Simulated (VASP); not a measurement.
# TaCr3: accuracy against cost in the speed settings and plane-wave cutoff, part 3 of 7

A convergence test on TaCr3: the speed settings and plane-wave cutoff. The atoms are off their equilibrium sites, so that forces can be compared too. The series runs use PBE, on a cell relaxed with PBE. The cell is invented: it takes the structure of a Materials Project entry for TaCo3 (space group 194 there), with some of its atoms replaced by other elements, volume scaled by an estimate. It may not be a known or stable phase.

VASP 6.6.1; PBE, spin-polarised from a ferromagnetic start; plane waves and PAW (Ta_pv, Cr_pv); invented cell.

Still holding for the runs below: The k-mesh is coarse for a metal.

So far. Step 2 (Rough relaxation of the start cell): It ends with a largest force of 0.005 eV/Å and a pressure of -0.32 GPa. Step 3 (Second relaxation): It ends with a largest force of 0.002 eV/Å and a pressure of -0.01 GPa.

## 4. Speed settings: KPAR = 1, NCORE = 1

KPAR splits the ranks over k-points and NCORE shares a band among ranks; these and NSIM or LPLANE change the time, not the physics, while LREAL, PREC, ALGO and ISYM can move both.

INCAR

```
SYSTEM = TaCr3
PREC = Accurate
ENCUT = 400
EDIFF = 1E-06
NELM = 100
ISMEAR = -1
SIGMA = 0.05
LREAL = .FALSE.
ALGO = Normal
GGA = PE
NBANDS = 62
ISPIN = 2
MAGMOM = 0 0 3 3 3 3 3 3
LMAXMIX = 4
LORBIT = 11
LWAVE = .FALSE.
LCHARG = .FALSE.
KPAR = 1
NCORE = 1
ISIF = 2
```

POSCAR

```
TaCr3
1.0
    5.1897515305      0.0000000324      0.0000000000
   -2.5948762083      4.4944565750      0.0000000000
    0.0000000000      0.0000000000      4.6673552580
Ta Cr
2 6
Direct
    0.6576480000      0.3186990000      0.7425830000
    0.3286700000      0.6723300000      0.2467230000
    0.1591640000      0.3184660000      0.7370380000
    0.6631520000      0.8313000000      0.7499650000
    0.1666330000      0.8329500000      0.7411540000
    0.8427470000      0.6739500000      0.2500490000
    0.3136970000      0.1540430000      0.2518760000
    0.8341040000      0.1569090000      0.2563980000
```

KPOINTS

```
Automatic mesh
0
Gamma
5 5 5
0 0 0
```

Potentials, in the order of the species: Ta_pv and Cr_pv (PBE family, release 64).

The structure was displaced a little from the last result, to break its symmetry.

The run is started by

```console
> mpirun -np 8 vasp_std
```

Log:

```text
[banner, memory and clock lines left out]
running    8 mpi-ranks, on    1 nodes
 distrk:  each k-point on    8 cores,    1 groups
 distr:  one band on    1 cores,    8 groups

 POSCAR found type information on POSCAR TaCr
 POSCAR found :  2 types and       8 ions
 [... a notice as in an earlier step ...]

 LDA part: xc-table for (Slater+PW92), standard interpolation
|                                                                             |
|           W    W    AA    RRRRR   N    N  II  N    N   GGGG   !!!           |
|           W    W   A  A   R    R  NN   N  II  NN   N  G    G  !!!           |
|           W    W  A    A  R    R  N N  N  II  N N  N  G       !!!           |
|           W WW W  AAAAAA  RRRRR   N  N N  II  N  N N  G  GGG   !            |
|           WW  WW  A    A  R   R   N   NN  II  N   NN  G    G                |
|           W    W  A    A  R    R  N    N  II  N    N   GGGG   !!!           |
|                                                                             |
|     The number of bands has been changed from the values supplied in        |
|     The orbitals not found in the WAVECAR file will be initialized with     |
|     random numbers, which is usually adequate. For correlated               |
|     calculations, however, you should redo the groundstate calculation.     |
|     I found NBANDS = 62. Now, NBANDS = 64.                                  |
|                                                                             |

 POSCAR, INCAR and KPOINTS ok, starting setup
 FFT: planning ... GRIDC
 FFT: planning ... GRID_SOFT
 FFT: planning ... GRID
 WAVECAR not read
 entering main loop
       N       E                     dE             d eps       ncg     rms          rms(c)
DAV:   1     0.113332299471E+04    0.11333E+04   -0.45152E+04 16448   0.148E+03
DAV:   2    -0.434684334708E+01   -0.11377E+04   -0.10963E+04 16176   0.500E+02
DAV:   3    -0.801208636978E+02   -0.75774E+02   -0.70553E+02 19944   0.136E+02
DAV:   4    -0.832101572631E+02   -0.30893E+01   -0.30293E+01 19248   0.244E+01
DAV:   5    -0.833032430834E+02   -0.93086E-01   -0.92966E-01 20328   0.404E+00    0.430E+01
DAV:   6    -0.831575672114E+02    0.14568E+00   -0.12136E+02 21576   0.571E+01    0.245E+01
DAV:   7    -0.799491979841E+02    0.32084E+01   -0.57740E+01 21568   0.418E+01    0.240E+01
DAV:   8    -0.782011123859E+02    0.17481E+01   -0.21034E+01 22104   0.256E+01    0.157E+01
DAV:   9    -0.771093975145E+02    0.10917E+01   -0.52054E+00 20832   0.136E+01    0.731E+00
DAV:  10    -0.770283917028E+02    0.81006E-01   -0.17068E+00 21960   0.872E+00    0.553E+00
DAV:  11    -0.769577613101E+02    0.70630E-01   -0.45594E-01 21424   0.485E+00    0.207E+00
DAV:  12    -0.770450584904E+02   -0.87297E-01   -0.26881E-01 22152   0.416E+00    0.354E+00
DAV:  13    -0.769882002427E+02    0.56858E-01   -0.24542E-01 22400   0.376E+00    0.107E+00
DAV:  14    -0.770002659555E+02   -0.12066E-01   -0.35382E-02 21552   0.130E+00    0.887E-01
DAV:  15    -0.769983707231E+02    0.18952E-02   -0.14031E-02 21808   0.118E+00    0.495E-01
DAV:  16    -0.770005157507E+02   -0.21450E-02   -0.72436E-03 21944   0.547E-01    0.286E-01
DAV:  17    -0.770016564098E+02   -0.11407E-02   -0.23510E-03 22096   0.439E-01    0.344E-01
DAV:  18    -0.770019658111E+02   -0.30940E-03   -0.19549E-03 22000   0.383E-01    0.178E-01
DAV:  19    -0.770026251167E+02   -0.65931E-03   -0.10671E-03 22368   0.179E-01    0.142E-01
DAV:  20    -0.770033101002E+02   -0.68498E-03   -0.21853E-03 22120   0.271E-01    0.955E-02
DAV:  21    -0.770035388895E+02   -0.22879E-03   -0.42904E-04 23000   0.119E-01    0.947E-02
DAV:  22    -0.770033204512E+02    0.21844E-03   -0.40018E-04 21536   0.169E-01    0.948E-02
DAV:  23    -0.770031214928E+02    0.19896E-03   -0.49485E-04 21984   0.178E-01    0.915E-02
DAV:  24    -0.770027858342E+02    0.33566E-03   -0.25765E-03 21976   0.401E-01    0.754E-02
DAV:  25    -0.770026172753E+02    0.16856E-03   -0.43811E-03 21944   0.492E-01    0.348E-02
DAV:  26    -0.770026723131E+02   -0.55038E-04   -0.45703E-04 19144   0.121E-01    0.307E-02
DAV:  27    -0.770026877398E+02   -0.15427E-04   -0.56157E-05 22352   0.368E-02    0.227E-02
DAV:  28    -0.770027033889E+02   -0.15649E-04   -0.95288E-05 18928   0.671E-02    0.170E-02
DAV:  29    -0.770027134652E+02   -0.10076E-04   -0.39173E-05 20216   0.481E-02    0.121E-02
DAV:  30    -0.770027200292E+02   -0.65640E-05   -0.88391E-05 18912   0.754E-02    0.924E-03
DAV:  31    -0.770027226867E+02   -0.26575E-05   -0.30734E-05 18776   0.399E-02    0.710E-03
DAV:  32    -0.770027239800E+02   -0.12933E-05   -0.64209E-06 19496   0.204E-02    0.652E-03
DAV:  33    -0.770027250492E+02   -0.10692E-05   -0.17525E-06 11424   0.963E-03    0.664E-03
DAV:  34    -0.770027250610E+02   -0.11798E-07   -0.47169E-07  9768   0.473E-03
   1 F= -.77002725E+02 E0= -.76946877E+02  d E =-.111696E+00  mag=     0.0012
```

Run time: 96 s. Hardware: 8 MPI ranks of Intel Xeon 6975P-C (Granite Rapids), shared host; peak memory 1.6 GiB; 13 min of CPU time.

From OUTCAR (step 4):

```text
  LATTYP: Found a hexagonal cell.
 ALAT       =     5.1897515305
 C/A-ratio  =     0.8993407932

 Subroutine GETGRP returns: Found  1 space group operations
 (whereof  1 operations were pure point group operations)

The static configuration has the point symmetry C_1 .

 Found     63 irreducible k-points:

   k-points           NKPTS =     63   k-points in BZ     NKDIM =     63   number of bands    NBANDS=     64

   dimension x,y,z NGX =    36 NGY =   36 NGZ =   30
   dimension x,y,z NGXF=    72 NGYF=   72 NGZF=   60

   ENCUT  =  400.0 eV  29.40 Ry    5.42 a.u.   8.46  8.46  7.61*2*pi/ulx,y,z

   NELECT =      94.0000    total number of electrons

 E-fermi :   8.6849

 spin component 1
 k-point     1 :       0.0000    0.0000    0.0000
  band No.  band energies     occupation
    ...
     44       8.4219      0.99484
     45       8.5174      0.96610
     46       8.5379      0.94981
     47       8.5645      0.91745
     48       8.6581      0.63116
     49       8.7703      0.15361
     50       8.8295      0.05257
     51       8.8575      0.03074
     52       8.8793      0.02010
     53       8.9143      0.01008
    ...

 k-point     2 :       0.2000    0.0000    0.0000
  band No.  band energies     occupation
    ...
     43       8.1359      0.99998
     44       8.3579      0.99856
     45       8.4132      0.99565
     46       8.4904      0.98000
     47       8.5354      0.95218
     48       8.6990      0.43035
     49       8.7285      0.29498
     50       8.7572      0.19086
     51       8.7932      0.10281
     52       8.9065      0.01175
    ...

 k-point     3 :       0.0000    0.2000    0.0000
  band No.  band energies     occupation
    ...
     43       8.1806      0.99996
     44       8.3365      0.99906
     45       8.3979      0.99680
     46       8.5101      0.97059
     47       8.5617      0.92164
     48       8.6855      0.49729
     49       8.7266      0.30301
     50       8.7672      0.16176
     51       8.8160      0.06774
     52       8.8768      0.02110
    ...

 k-point     4 :      -0.2000    0.2000    0.0000
  band No.  band energies     occupation
    ...
     44       8.3417      0.99896
     45       8.4110      0.99584
     46       8.4932      0.97883
     47       8.5366      0.95101
     48       8.6647      0.59971
     49       8.7221      0.32234
     50       8.7497      0.21500
     51       8.8079      0.07882
     52       8.9285      0.00761
     53       9.0616      0.00053
    ...

  Total        1.5340170      0.4389667     -0.1777494     -0.3244033     -0.1330574     -0.3015256
  in kB       22.5759558      6.4602230     -2.6159182     -4.7742065     -1.9581914     -4.4375187
  external PRESSURE =       8.8067535 kB  Pullay stress =       0.0000000 kB

  energy-cutoff  :      400.00
  volume of cell :      108.87
      direct lattice vectors                 reciprocal lattice vectors
     5.189751530  0.000000032  0.000000000     0.192687452  0.111248173  0.000000000
    -2.594876208  4.494456575  0.000000000    -0.000000001  0.222496308  0.000000000
     0.000000000  0.000000000  4.667355258     0.000000000  0.000000000  0.214254100

 POSITION                                       TOTAL-FORCE (eV/Angst)
 -----------------------------------------------------------------------------------
      2.58605      1.43238      3.46590         0.122359      0.777560      0.696819
     -0.03890      3.02176      1.15154         0.767335     -0.440899     -0.424013
     -0.00036      1.43133      3.44002        -0.026445     -0.333712      0.524710
      1.28447      3.73624      3.50035         0.636698     -0.251502      0.108466
     -1.29662      3.74366      3.45923        -0.757553     -0.333519      0.359628
      2.62483      3.02904      1.16707        -0.610843     -0.115014     -0.256814
      1.22829      0.69234      1.17559        -0.398316      0.566146     -0.489557
      3.92163      0.70522      1.19670         0.266766      0.130939     -0.519240
 -----------------------------------------------------------------------------------
    total drift:                                0.000058     -0.000211      0.002624

  FREE ENERGIE OF THE ION-ELECTRON SYSTEM (eV)
  ---------------------------------------------------
  free  energy   TOTEN  =       -77.0027250610 eV

  energy  without entropy=      -76.8910287518  energy(sigma->0) =      -76.94687691

 total charge
# of ion       s       p       d       tot
------------------------------------------
    1        0.410   6.197   2.431   9.038
    2        0.414   6.201   2.437   9.051
    3        0.420   6.336   4.185  10.942
    4        0.420   6.337   4.193  10.950
    5        0.425   6.346   4.201  10.971
    6        0.419   6.334   4.191  10.944
    7        0.424   6.344   4.198  10.966
    8        0.422   6.341   4.197  10.961
--------------------------------------------------
tot          3.354  50.436  30.033  83.823

 magnetization (x)
# of ion       s       p       d       tot
------------------------------------------
    1       -0.000   0.000  -0.000  -0.000
    2       -0.000  -0.000   0.000   0.000
    3       -0.000  -0.000  -0.007  -0.008
    4        0.000   0.000   0.013   0.013
    5       -0.000  -0.000  -0.003  -0.003
    6       -0.000  -0.000  -0.011  -0.011
    7        0.000   0.000   0.008   0.009
    8        0.000   0.000   0.002   0.002
--------------------------------------------------
tot          0.000   0.000   0.002   0.002

[... 11 further parts left out ...]
```

This step gave:

| Quantity | Value |
| --- | --- |
| electronic steps | 34 |
| bands | 64 |
| irreducible k points | 63 |
| symmetry operations | 1 |
| free energy (TOTEN) | -77.0027 eV |
| energy at zero smearing | -76.9469 eV |
| Fermi energy | 8.685 eV |
| pressure | 0.8807 GPa |
| moment of the cell, from the last line of the log | 0 μB |

The series starts at -9.6184 eV an atom and 0.88 GPa, after 34 cycles in 96 s.

## 5. Speed settings: KPAR = 1, NCORE = 2

Edit INCAR of step 4 so:

```diff
@@ -18,3 +18,3 @@
 KPAR = 1
-NCORE = 1
+NCORE = 2
 ISIF = 2
```

POSCAR is that of step 4.

KPOINTS is that of step 4.

The run is started by

```console
> mpirun -np 8 vasp_std
```

Log:

```text
[banner, memory and clock lines left out]
running    8 mpi-ranks, on    1 nodes
[...]
LDA part: xc-table for (Slater+PW92), standard interpolation
 [... a notice as in an earlier step ...]

 POSCAR, INCAR and KPOINTS ok, starting setup
[...]
entering main loop
       N       E                     dE             d eps       ncg     rms          rms(c)
[... 1 cycle as in an earlier step ...]
DAV:   2    -0.434684334716E+01   -0.11377E+04   -0.10963E+04 16176   0.500E+02
DAV:   3    -0.801208636989E+02   -0.75774E+02   -0.70553E+02 19944   0.136E+02
DAV:   4    -0.832101572621E+02   -0.30893E+01   -0.30293E+01 19248   0.244E+01
DAV:   5    -0.833032430828E+02   -0.93086E-01   -0.92966E-01 20328   0.404E+00    0.430E+01
DAV:   6    -0.831575672115E+02    0.14568E+00   -0.12136E+02 21576   0.571E+01    0.245E+01
DAV:   7    -0.799491979829E+02    0.32084E+01   -0.57740E+01 21568   0.418E+01    0.240E+01
[... 1 cycle as in an earlier step ...]
DAV:   9    -0.771093975148E+02    0.10917E+01   -0.52054E+00 20832   0.136E+01    0.731E+00
DAV:  10    -0.770283917025E+02    0.81006E-01   -0.17068E+00 21960   0.872E+00    0.553E+00
DAV:  11    -0.769577613095E+02    0.70630E-01   -0.45594E-01 21424   0.485E+00    0.207E+00
DAV:  12    -0.770450584900E+02   -0.87297E-01   -0.26881E-01 22152   0.416E+00    0.354E+00
[...]
DAV:  32    -0.770027239807E+02   -0.12939E-05   -0.64209E-06 19496   0.204E-02    0.652E-03
DAV:  33    -0.770027250486E+02   -0.10679E-05   -0.17525E-06 11424   0.963E-03    0.664E-03
DAV:  34    -0.770027250600E+02   -0.11380E-07   -0.47169E-07  9768   0.473E-03
   1 F= -.77002725E+02 E0= -.76946877E+02  d E =-.111696E+00  mag=     0.0012
```

Elapsed: 1.7 min, on 8 MPI ranks; peak memory 1.4 GiB; 13 min of CPU time.

OUTCAR, selected parts (step 5):

```text
  Total        1.5340170      0.4389666     -0.1777493     -0.3244034     -0.1330574     -0.3015257
  in kB       22.5759557      6.4602223     -2.6159171     -4.7742078     -1.9581908     -4.4375199
  external PRESSURE =       8.8067536 kB  Pullay stress =       0.0000000 kB

  FREE ENERGIE OF THE ION-ELECTRON SYSTEM (eV)
  ---------------------------------------------------
  free  energy   TOTEN  =       -77.0027250600 eV

  energy  without entropy=      -76.8910287508  energy(sigma->0) =      -76.94687691

[... 4 parts as in an earlier step ...]

[... 1 further part left out ...]
[key lines of the parts left out:]
E-fermi :   8.6849
```

Against the first of the series the energy stays within 0.01 meV an atom and the pressure within 0.01 GPa, after 34 cycles in 1.7 min.

## 6. Speed settings: KPAR = 1, NCORE = 8

Edit INCAR of step 5 so:

```diff
@@ -18,3 +18,3 @@
 KPAR = 1
-NCORE = 2
+NCORE = 8
 ISIF = 2
```

POSCAR is that of step 5.

KPOINTS is that of step 5.

The run is started by

```console
> mpirun -np 8 vasp_std
```

Log:

```text
[banner, memory and clock lines left out]
running    8 mpi-ranks, on    1 nodes
[...]
[... a notice as in an earlier step ...]

 LDA part: xc-table for (Slater+PW92), standard interpolation
 POSCAR, INCAR and KPOINTS ok, starting setup
[...]
entering main loop
       N       E                     dE             d eps       ncg     rms          rms(c)
DAV:   1     0.113790076694E+04    0.11379E+04   -0.45526E+04 15944   0.153E+03
DAV:   2    -0.102986223722E+01   -0.11389E+04   -0.11016E+04 15648   0.515E+02
DAV:   3    -0.799226508258E+02   -0.78893E+02   -0.73864E+02 20000   0.140E+02
DAV:   4    -0.832085515646E+02   -0.32859E+01   -0.32063E+01 19016   0.252E+01
[...]
DAV:  31    -0.770027228261E+02   -0.31701E-05   -0.20229E-05 17400   0.309E-02    0.710E-03
DAV:  32    -0.770027241195E+02   -0.12935E-05   -0.38902E-06 15832   0.114E-02    0.646E-03
DAV:  33    -0.770027249241E+02   -0.80458E-06   -0.15271E-06 10116   0.972E-03
   1 F= -.77002725E+02 E0= -.76946877E+02  d E =-.111696E+00  mag=     0.0013
```

Run time: 1.9 min. Hardware: 8 MPI ranks; peak memory 1.3 GiB.

OUTCAR, selected parts (step 6):

```text
  Total        1.5343654      0.4393125     -0.1776886     -0.3244542     -0.1330510     -0.3015198
  in kB       22.5810830      6.4653133     -2.6150225     -4.7749557     -1.9580972     -4.4374325
  external PRESSURE =       8.8104579 kB  Pullay stress =       0.0000000 kB

 POSITION                                       TOTAL-FORCE (eV/Angst)
 -----------------------------------------------------------------------------------
      2.58605      1.43238      3.46590         0.122349      0.777561      0.696817
     -0.03890      3.02176      1.15154         0.767321     -0.440899     -0.424011
     -0.00036      1.43133      3.44002        -0.026435     -0.333724      0.524714
      1.28447      3.73624      3.50035         0.636702     -0.251507      0.108464
     -1.29662      3.74366      3.45923        -0.757562     -0.333505      0.359635
      2.62483      3.02904      1.16707        -0.610832     -0.115012     -0.256815
      1.22829      0.69234      1.17559        -0.398314      0.566148     -0.489554
      3.92163      0.70522      1.19670         0.266771      0.130938     -0.519251
 -----------------------------------------------------------------------------------
    total drift:                                0.000094     -0.000173      0.002624

  FREE ENERGIE OF THE ION-ELECTRON SYSTEM (eV)
  ---------------------------------------------------
  free  energy   TOTEN  =       -77.0027249241 eV

  energy  without entropy=      -76.8910285663  energy(sigma->0) =      -76.94687675

 magnetization (x)
# of ion       s       p       d       tot
------------------------------------------
    1       -0.000   0.000  -0.000  -0.000
    2       -0.000  -0.000   0.000   0.000
    3       -0.000  -0.000  -0.007  -0.008
    4        0.000   0.000   0.012   0.013
    5       -0.000  -0.000  -0.003  -0.003
    6       -0.000  -0.000  -0.011  -0.011
    7        0.000   0.000   0.008   0.008
    8        0.000   0.000   0.002   0.002
--------------------------------------------------
tot          0.000   0.000   0.001   0.001

[... 1 part as in an earlier step ...]

[... 2 further parts left out ...]
[key lines of the parts left out:]
E-fermi :   8.6849
```

Against the first of the series the energy stays within 0.01 meV an atom and the pressure within 0.01 GPa, after 33 cycles in 1.9 min.

(Continued in part 4 of 7.)

[Lines on the potential files, build, host, timing and source positions are cut from VASP's logs without a mark.]

[Logs are printed without paths, hosts, clocks, repeated set-up lines and the standing remarks that a program may print on its own settings, such as how far it seeks lower states.]

[Hosts, paths, dates, database ids (printed as entryN), source tags and the programs' standing remarks are cut or masked in the printed files.]

[A measured line is paired with the nearest computed mode of its activity, which favours agreement.]

[In band tables of VASP the shares of atoms and orbitals are scaled to a sum of 1 inside the atoms' spheres.]
